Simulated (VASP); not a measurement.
# MnAu (Pm-3m) in VASP: further runs

Runs on MnAu. Level: PBEsol. Tasks: single point, relaxation of cell and atoms.

Program: VASP 6.6.1. These are calculated values, not measurements. Logs are shortened: lines on timing, memory, paths and dates and some standing lists are left out, and cuts for length are marked.

### Step 1. The cell of the first run

It takes space group Pm-3m (No. 221, cubic). Conventional cell: a = 3.156 Å, b = 3.156 Å, c = 3.156 Å, α = 90.00°, β = 90.00°, γ = 90.00°. Mn (site symmetry m-3m) has 8 Au at 2.73 Å and 6 Mn at 3.16 Å within 3.6 Å. Au (site symmetry m-3m) has 8 Mn at 2.73 Å and 6 Au at 3.16 Å within 3.6 Å.

### Step 2. Single point, PBEsol, collinear spin, ferromagnetic start

Input file INCAR:

```
  ALGO = Normal
  EDIFF = 1E-7
  ENCUT = 520
  GGA = PS
  ISIF = 2
  ISMEAR = -1
  ISPIN = 2
  LASPH = True
  LCHARG = False
  LMAXMIX = 4
  LORBIT = 11
  LREAL = False
  LWAVE = False
  MAGMOM = 4 0
  NBANDS = 23
  NELM = 150
  PREC = Accurate
  SIGMA = 0.1
```

Input file KPOINTS:

```
k-points
0
Gamma
  12 12 12
```

Input file POSCAR:

```
MnAu
1.0
    3.1561454738      0.0000000000      0.0000000000
    0.0000000000      3.1561454738      0.0000000000
    0.0000000000      0.0000000000      3.1561454738
Mn Au
1 1
Direct
    0.5000000000      0.5000000000      0.5000000000
    0.0000000000      0.0000000000      0.0000000000
```

Potentials or basis: VASP PAW PBE potentials, release 64 (Mn_pv, Au).

The run is started by

```bash
$ cat potpaw_PBE.64/Mn_pv/POTCAR potpaw_PBE.64/Au/POTCAR > POTCAR
$ mpirun -np 1 vasp_std > vasp.out
```

OUTCAR:

```text
EDIFF = 1E-7
   ENCUT = 520
   GGA = PS
   ISIF = 2
   ISMEAR = -1
   ISPIN = 2
   LASPH = True
   LORBIT = 11
   LREAL = False
   NELM = 150
   PREC = Accurate

 ion  position               nearest neighbor table
   1  0.500  0.500  0.500-   2 2.73   2 2.73   2 2.73   2 2.73   2 2.73   2 2.73   2 2.73   2 2.73

   2  0.000  0.000  0.000-   1 2.73   1 2.73   1 2.73   1 2.73   1 2.73   1 2.73   1 2.73   1 2.73

  LATTYP: Found a simple cubic cell.
 ALAT       =     3.1561454738

  Lattice vectors:

 A1 = (   3.1561454738,   0.0000000000,   0.0000000000)
 A2 = (   0.0000000000,   3.1561454738,   0.0000000000)
 A3 = (   0.0000000000,   0.0000000000,   3.1561454738)

Analysis of symmetry for initial positions (statically):
=====================================================================
 Subroutine PRICEL returns:
 Original cell was already a primitive cell.

 Routine SETGRP: Setting up the symmetry group for a
 simple cubic supercell.

 Subroutine GETGRP returns: Found 48 space group operations
 (whereof 48 operations were pure point group operations)
 out of a pool of 48 trial point group operations.

The static configuration has the point symmetry O_h .

Analysis of symmetry for dynamics (positions and initial velocities):
=====================================================================
 Subroutine PRICEL returns:
 Original cell was already a primitive cell.

 Routine SETGRP: Setting up the symmetry group for a
 simple cubic supercell.

 Subroutine GETGRP returns: Found 48 space group operations
 (whereof 48 operations were pure point group operations)
 out of a pool of 48 trial point group operations.

The dynamic configuration has the point symmetry O_h .

Analysis of structural, dynamic, and magnetic symmetry:
=====================================================================
 Subroutine PRICEL returns:
 Original cell was already a primitive cell.

 Routine SETGRP: Setting up the symmetry group for a
 simple cubic supercell.

 Subroutine GETGRP returns: Found 48 space group operations
 (whereof 48 operations were pure point group operations)
 out of a pool of 48 trial point group operations.

The overall configuration has the point symmetry O_h .

 Subroutine INISYM returns: Found 48 space group operations
 (whereof 48 operations are pure point group operations),
 and found     1 'primitive' translations

----------------------------------------------------------------------------------------

                                     Primitive cell

  volume of cell :      31.4392

  direct lattice vectors                    reciprocal lattice vectors
     3.156145474  0.000000000  0.000000000     0.316842176  0.000000000  0.000000000
     0.000000000  3.156145474  0.000000000     0.000000000  0.316842176  0.000000000
     0.000000000  0.000000000  3.156145474     0.000000000  0.000000000  0.316842176

  length of vectors
     3.156145474  3.156145474  3.156145474     0.316842176  0.316842176  0.316842176

  position of ions in fractional coordinates (direct lattice)
     0.500000000  0.500000000  0.500000000
     0.000000000  0.000000000  0.000000000

  ion indices of the primitive-cell ions
   primitive index   ion index
                 1           1
                 2           2

----------------------------------------------------------------------------------------

 KPOINTS: k-points

Automatic generation of k-mesh.
 Grid dimensions read from file:
 generate k-points for:   12   12   12

 Generating k-lattice:

  Cartesian coordinates                     Fractional coordinates (reciprocal lattice)
     0.026403515  0.000000000  0.000000000     0.083333333  0.000000000  0.000000000
     0.000000000  0.026403515  0.000000000     0.000000000  0.083333333  0.000000000
     0.000000000  0.000000000  0.026403515     0.000000000  0.000000000  0.083333333

  Length of vectors
     0.026403515  0.026403515  0.026403515

  Shift w.r.t. Gamma in fractional coordinates (k-lattice)
     0.000000000  0.000000000  0.000000000

 Subroutine IBZKPT returns following result:
 ===========================================

 Found     84 irreducible k-points:

 Following reciprocal coordinates:
            Coordinates               Weight
  0.000000  0.000000  0.000000      1.000000
  0.083333  0.000000  0.000000      6.000000
  0.166667  0.000000  0.000000      6.000000
  0.250000  0.000000  0.000000      6.000000
  0.333333  0.000000  0.000000      6.000000
  0.416667  0.000000  0.000000      6.000000
[... 16 lines left out ...]
  0.333333  0.333333  0.000000     12.000000
  0.416667  0.333333  0.000000     24.000000
 [... further k-points ...]
   k-points           NKPTS =     84   k-points in BZ     NKDIM =     84   number of bands    NBANDS=     23
   number of dos      NEDOS =    301   number of ions     NIONS =      2
   total plane-waves  NPLWV =  13824
   dimension x,y,z NGX =    24 NGY =   24 NGZ =   24
   dimension x,y,z NGXF=    48 NGYF=   48 NGZF=   48
   ions per type =               1   1
   NGX,Y,Z   is equivalent  to a cutoff of  12.64, 12.64, 12.64 a.u.
   NGXF,Y,Z  is equivalent  to a cutoff of  25.28, 25.28, 25.28 a.u.
 SYSTEM =  unknown system
   PREC   = accura    normal or accurate (medium, high low for compatibility)
   ISTART =      0    job   : 0-new  1-cont  2-samecut
   ICHARG =      2    charge: 1-file 2-atom 10-const
   ISPIN  =      2    spin polarized calculation?
   LNONCOLLINEAR =      F non collinear calculations
   LSORBIT =      F    spin-orbit coupling
   LASPH  =      T    aspherical Exc in radial PAW
   ENCUT  =  520.0 eV  38.22 Ry    6.18 a.u.   5.87  5.87  5.87*2*pi/ulx,y,z
   NELM   =    150;   NELMIN=  2; NELMDL= -5     # of ELM steps
   EDIFF  = 0.1E-06   stopping-criterion for ELM
   LREAL  =      F    real-space projection
   EDIFFG = 0.1E-05   stopping-criterion for IOM
   NSW    =      0    number of steps for IOM
   IBRION =     -1    ionic relax: 0-MD 1-quasi-New 2-CG
   NFREE  =      0    steps in history (QN), initial steepest desc. (CG)
   ISIF   =      2    stress and relaxation
   ISYM   =      2    0-nonsym 1-usesym 2-fastsym
   POTIM  = 0.5000    time-step for ionic-motion
   TEBEG  =    0.0;   TEEND  =   0.0 temperature during run
   PSTRESS=    0.0 pullay stress
   NELECT =      24.0000    total number of electrons
   NUPDOWN=      -1.0000    fix difference up-down
   EMIN   =  10.00;   EMAX   =-10.00  energy-range for DOS
   EFERMI =   0.00;   METHOD = LEGACY
   ISMEAR =    -1;   SIGMA  =   0.10  broadening in eV -4-tet -1-fermi 0-gaus
   EFERMI_NEDOS =   21; number of points for ismear=-14 and -15
   IALGO  =     38    algorithm
   IMIX   =      4    mixing-type and parameters
     AMIX     =   0.40;   BMIX     =  1.00
     AMIX_MAG =   1.60;   BMIX_MAG =  1.00
  volume/ion in A,a.u.               =      15.72       106.08
  Fermi-wavevector in a.u.,A,eV,Ry     =   1.496195  2.827399 30.458000  2.238600
  Thomas-Fermi vector in A             =   2.608243
   LORBIT       =     11    0 simple, 1 ext, 2 COOP (PROOUT), +10 PAW based schemes
   GGA     = PS    functional components
   LHFCALC =     F    Hartree Fock is set to
   AEXX    =    0.0000 exact exchange contribution
   IVDW    =     0    specifies the selected vdW correction
   LEPSILON=     F    determine dielectric tensor
   LRPA    =     F    only Hartree local field effects (RPA)
 spin polarized calculation
  energy-cutoff  :      520.00
  volume of cell :       31.44
 maximum number of plane-waves:       870
 NGX is ok and might be reduce to    24
   NGX = 11   NGY = 11   NGZ = 11

 number of electron      23.9999989 magnetization       4.0252321

 Free energy of the ion-electron system (eV)
  ---------------------------------------------------
  ext. energy  EPLUGINS =         0.00000000
  ---------------------------------------------------
  free energy    TOTEN  =       -13.47483550 eV

  energy without entropy =      -13.43160855  energy(sigma->0) =      -13.45322202

 E-fermi :   8.9542     XC(G=0): -12.6377

 val. band max:        8.9377281943   @ k =   0.4167   0.3333   0.2500
 cond. band min:       8.9643874072   @ k =   0.4167   0.0833   0.0000
 fundamental gap:      0.0266592129
 Fermi energy:         8.9541782842

 spin component 1

 k-point     1 :       0.0000    0.0000    0.0000
  band No.  band energies     occupation
      1     -40.9834      1.00000
      2     -40.9834      1.00000
      3     -40.9834      1.00000
      4      -0.7005      1.00000
      5       2.3630      1.00000
      6       2.3630      1.00000
[... 15 lines left out ...]
     22      26.7058      0.00000
     23      26.7058      0.00000

 k-point     2 :       0.0833    0.0000    0.0000
  band No.  band energies     occupation
      1     -40.9855      1.00000
      2     -40.9833      1.00000
      3     -40.9833      1.00000
      4      -0.5746      1.00000
      5       2.4084      1.00000
      6       2.4340      1.00000
[... 15 lines left out ...]
     22      26.8035      0.00000
     23      26.8035      0.00000

 k-point     3 :       0.1667    0.0000    0.0000
  band No.  band energies     occupation
      1     -40.9912      1.00000
      2     -40.9830      1.00000
      3     -40.9830      1.00000
      4      -0.2079      1.00000
      5       2.5393      1.00000
      6       2.6359      1.00000
[... 15 lines left out ...]
     22      26.9654      0.00000
     23      26.9654      0.00000
[... 495 lines left out ...]
 k-point    23 :       0.3333    0.3333    0.0000
  band No.  band energies     occupation
      1     -41.0046      1.00000
      2     -41.0037      1.00000
      3     -40.9803      1.00000
      4       1.9433      1.00000
      5       2.6196      1.00000
      6       3.7180      1.00000
[... 15 lines left out ...]
     22      28.8600      0.00000
     23      29.3365      0.00000

 k-point    24 :       0.4167    0.3333    0.0000
  band No.  band energies     occupation
      1     -41.0095      1.00000
      2     -41.0035      1.00000
      3     -40.9799      1.00000
      4       2.1106      1.00000
      5       2.4292      1.00000
      6       3.6448      1.00000
[... 15 lines left out ...]
     22      29.3591      0.00000
     23      29.3877      0.00000

 [... further k-points ...]

 spin component 2

 k-point     1 :       0.0000    0.0000    0.0000
  band No.  band energies     occupation
      1     -36.9760      1.00000
      2     -36.9760      1.00000
      3     -36.9760      1.00000
      4      -0.3222      1.00000
      5       2.7104      1.00000
      6       2.7104      1.00000
[... 15 lines left out ...]
     22      26.8735      0.00000
     23      26.8735      0.00000

 k-point     2 :       0.0833    0.0000    0.0000
  band No.  band energies     occupation
      1     -36.9786      1.00000
      2     -36.9759      1.00000
      3     -36.9759      1.00000
      4      -0.1966      1.00000
      5       2.7444      1.00000
      6       2.7817      1.00000
[... 15 lines left out ...]
     22      26.9903      0.00000
     23      26.9903      0.00000

 k-point     3 :       0.1667    0.0000    0.0000
  band No.  band energies     occupation
      1     -36.9856      1.00000
      2     -36.9755      1.00000
      3     -36.9755      1.00000
      4       0.1662      1.00000
      5       2.8402      1.00000
      6       2.9900      1.00000
[... 15 lines left out ...]
     22      27.2400      0.00000
     23      27.2400      0.00000
[... 495 lines left out ...]
 k-point    23 :       0.3333    0.3333    0.0000
  band No.  band energies     occupation
      1     -37.0018      1.00000
      2     -37.0006      1.00000
      3     -36.9721      1.00000
      4       2.3378      1.00000
      5       2.9816      1.00000
      6       4.2058      1.00000
[... 15 lines left out ...]
     22      29.4293      0.00000
     23      29.8262      0.00000

 k-point    24 :       0.4167    0.3333    0.0000
  band No.  band energies     occupation
      1     -37.0077      1.00000
      2     -37.0003      1.00000
      3     -36.9715      1.00000
      4       2.5174      1.00000
      5       2.8006      1.00000
      6       4.1099      1.00000
[... 15 lines left out ...]
     22      30.0228      0.00000
     23      30.4060      0.00000

 [... further k-points ...]

------------------------ aborting loop because EDIFF is reached ----------------------------------------

  FORCE on cell =-STRESS in cart. coord.  units (eV):
  Direction    XX          YY          ZZ          XY          YZ          ZX
  --------------------------------------------------------------------------------------
  -------------------------------------------------------------------------------------
  Total       -0.0206783     -0.0206783     -0.0206783      0.0000000      0.0000000     -0.0000000
  in kB       -1.0537899     -1.0537899     -1.0537899      0.0000000      0.0000000     -0.0000000
  external PRESSURE =      -1.0537899 kB  Pullay stress =       0.0000000 kB

 VOLUME and BASIS-vectors are now :
 -----------------------------------------------------------------------------
  energy-cutoff  :      520.00
  volume of cell :       31.44
      direct lattice vectors                 reciprocal lattice vectors
     3.156145474  0.000000000  0.000000000     0.316842176  0.000000000  0.000000000
     0.000000000  3.156145474  0.000000000     0.000000000  0.316842176  0.000000000
     0.000000000  0.000000000  3.156145474     0.000000000  0.000000000  0.316842176

 POSITION                                       TOTAL-FORCE (eV/Angst)
 -----------------------------------------------------------------------------------
      1.57807      1.57807      1.57807         0.000000      0.000000      0.000000
      0.00000      0.00000      0.00000         0.000000      0.000000      0.000000
 -----------------------------------------------------------------------------------
    total drift:                                0.000000      0.000000     -0.000000

  FREE ENERGIE OF THE ION-ELECTRON SYSTEM (eV)
  ---------------------------------------------------
  free  energy   TOTEN  =       -13.4748354960 eV

  energy  without entropy=      -13.4316085458  energy(sigma->0) =      -13.45322202

 total charge

# of ion       s       p       d       tot
------------------------------------------
    1        0.284   6.228   4.954  11.466
    2        0.674   0.446   8.648   9.768
--------------------------------------------------
tot          0.958   6.674  13.602  21.235

 magnetization (x)

# of ion       s       p       d       tot
------------------------------------------
    1        0.020   0.019   3.759   3.798
    2       -0.052  -0.027   0.151   0.073
--------------------------------------------------
tot         -0.032  -0.008   3.910   3.871
```

Wall time 2.6 min (1 thread of Intel Xeon 8259CL, shared host); peak memory 0.22 GiB.

What came out:

```yaml
Free_energy: -13.4748 eV
Pressure: -0.1 GPa
Band_gap_on_the_k_mesh: zero (filled and empty bands overlap)
Net_moment: 4.03 μB per cell
Site_moments: Mn +3.80; Au +0.07 μB
Valence_electrons_inside_the_program's_atomic_spheres: Mn 11.47; Au 9.77
```

Caveat: the PAW data sets were made with another functional, which shifts forces and pressure a little; spin-orbit coupling is left out, which moves the levels of the heavy elements.

### Step 3. Single point, PBEsol, collinear spin, ferromagnetic start

Input file INCAR:

```
PREC = Accurate
ENCUT = 520
EDIFF = 1E-6
ISMEAR = -1
SIGMA = 0.1
LREAL = F
LASPH = T
NELM = 150
ALGO = Normal
ISIF = 2
LWAVE = F
LCHARG = F
ISPIN = 2
MAGMOM = 3.8 0
LORBIT = 11
LMAXMIX = 4
GGA = PS
NBANDS = 23
```

Input file KPOINTS:

```
regular mesh
0
Gamma
  12 12 12
```

POSCAR is that of step 2.

Potentials or basis: VASP PAW PBE potentials, release 64 (Mn_pv, Au).

The run is started by

```bash
$ cat potpaw_PBE.64/Mn_pv/POTCAR potpaw_PBE.64/Au/POTCAR > POTCAR
$ mpirun -np 1 vasp_std > vasp.out
```

It took 2.5 min on 1 thread of Intel Xeon 8259CL, shared host; peak memory 0.22 GiB.

The run converged. Its results:

* Free energy: -13.4748 eV
* Pressure: -0.3 GPa
* Band gap on the k mesh: zero (filled and empty bands overlap)
* Net moment: 4.02 μB per cell
* Site moments: Mn +3.80; Au +0.07 μB
* Valence electrons inside the program's atomic spheres: Mn 11.47; Au 9.77

Levels at points of the mesh, in eV from the Fermi level:
Spin up:
| k point | band 10 | band 11 | band 12 | band 13 | band 14 | band 15 | band 16 | band 17 | band 18 | band 19 |
| --- | --- | --- | --- | --- | --- | --- | --- | --- | --- | --- |
| (0.00, 0.00, 0.00) | -2.32 | -2.32 | -1.37 | -1.37 | -1.37 | 6.33 | 6.33 | 6.33 | 12.22 | 13.81 |
| (0.50, 0.00, 0.00) | -3.42 | -2.67 | -2.67 | -2.18 | -2.11 | -1.15 | 12.48 | 12.49 | 12.49 | 13.41 |
| (0.50, 0.50, 0.00) | -2.20 | -1.80 | -1.12 | -1.12 | -1.04 | -1.04 | 2.75 | 5.48 | 12.98 | 12.98 |
| (0.50, 0.50, 0.50) | -3.03 | -3.03 | -1.77 | -1.77 | 3.43 | 5.69 | 5.69 | 5.69 | 5.82 | 7.26 |
Spin down:
```
           k point  band 8  band 9  band 10  band 11  band 12  band 13
(0.00, 0.00, 0.00)   -4.08   -4.08     0.80     0.80     1.88     1.88
(0.50, 0.00, 0.00)   -4.16   -3.78    -2.07    -0.15     0.51     0.51
(0.50, 0.50, 0.00)   -3.01   -1.49    -0.63    -0.63     1.14     1.95
(0.50, 0.50, 0.50)   -2.95   -1.39    -1.39    -1.39     2.20     2.20
```

Caveat: the PAW data sets were made with another functional, which shifts forces and pressure a little; spin-orbit coupling is left out, which moves the levels of the heavy elements.

### Step 4. Single point, PBEsol, collinear spin, ferromagnetic start

Input file INCAR:

```
SYSTEM = MnAu
PREC = Accurate
ENCUT = 520
EDIFF = 1E-6
ISMEAR = -1
SIGMA = 0.1
LREAL = .FALSE.
LASPH = .TRUE.
NELM = 150
ALGO = Normal
ISIF = 2
LWAVE = .FALSE.
LCHARG = .FALSE.
ISPIN = 2
MAGMOM = 3.8 0
LORBIT = 11
LMAXMIX = 4
GGA = PS
NBANDS = 23
```

Input file KPOINTS:

```
Automatic mesh
0
G
  12 12 12
  0 0 0
```

POSCAR is that of step 3.

The run is started by

```bash
$ cat potpaw_PBE.64/Mn_pv/POTCAR potpaw_PBE.64/Au/POTCAR > POTCAR
$ mpirun -np 1 vasp_std > vasp.out
```

Wall time 2.2 min (1 thread of Intel Xeon 8259CL, shared host); peak memory 0.22 GiB.

The run converged. Its results:

* Free energy: -13.4748 eV
* Pressure: -0.3 GPa
* Band gap on the k mesh: zero (filled and empty bands overlap)
* Net moment: 4.02 μB per cell
* Site moments: Mn +3.80; Au +0.07 μB
* Valence electrons inside the program's atomic spheres: Mn 11.47; Au 9.77

Levels at points of the mesh, in eV from the Fermi level:
Spin up:
```tsv
k point	band 12	band 13	band 14	band 15	band 16	band 17
(0.00, 0.00, 0.00)	-1.37	-1.37	-1.37	6.33	6.33	6.33
(0.50, 0.00, 0.00)	-2.67	-2.18	-2.11	-1.15	12.48	12.49
(0.50, 0.50, 0.00)	-1.12	-1.12	-1.04	-1.04	2.75	5.48
(0.50, 0.50, 0.50)	-1.77	-1.77	3.43	5.69	5.69	5.69
```
Spin down:
```csv
k point,band 6,band 7,band 8,band 9,band 10,band 11,band 12,band 13,band 14,band 15
"(0.00, 0.00, 0.00)",-6.24,-4.08,-4.08,-4.08,0.80,0.80,1.88,1.88,1.88,6.85
"(0.50, 0.00, 0.00)",-4.65,-4.65,-4.16,-3.78,-2.07,-0.15,0.51,0.51,1.41,2.43
"(0.50, 0.50, 0.00)",-4.96,-4.96,-3.01,-1.49,-0.63,-0.63,1.14,1.95,1.95,2.16
"(0.50, 0.50, 0.50)",-5.90,-2.95,-2.95,-1.39,-1.39,-1.39,2.20,2.20,3.43,7.11
```

Caveat: the PAW data sets were made with another functional, which shifts forces and pressure a little; spin-orbit coupling is left out, which moves the levels of the heavy elements.

(Continued in part 2 of 2.)

The gap in the log of VASP goes by the Fermi energy; the results here count the filled bands.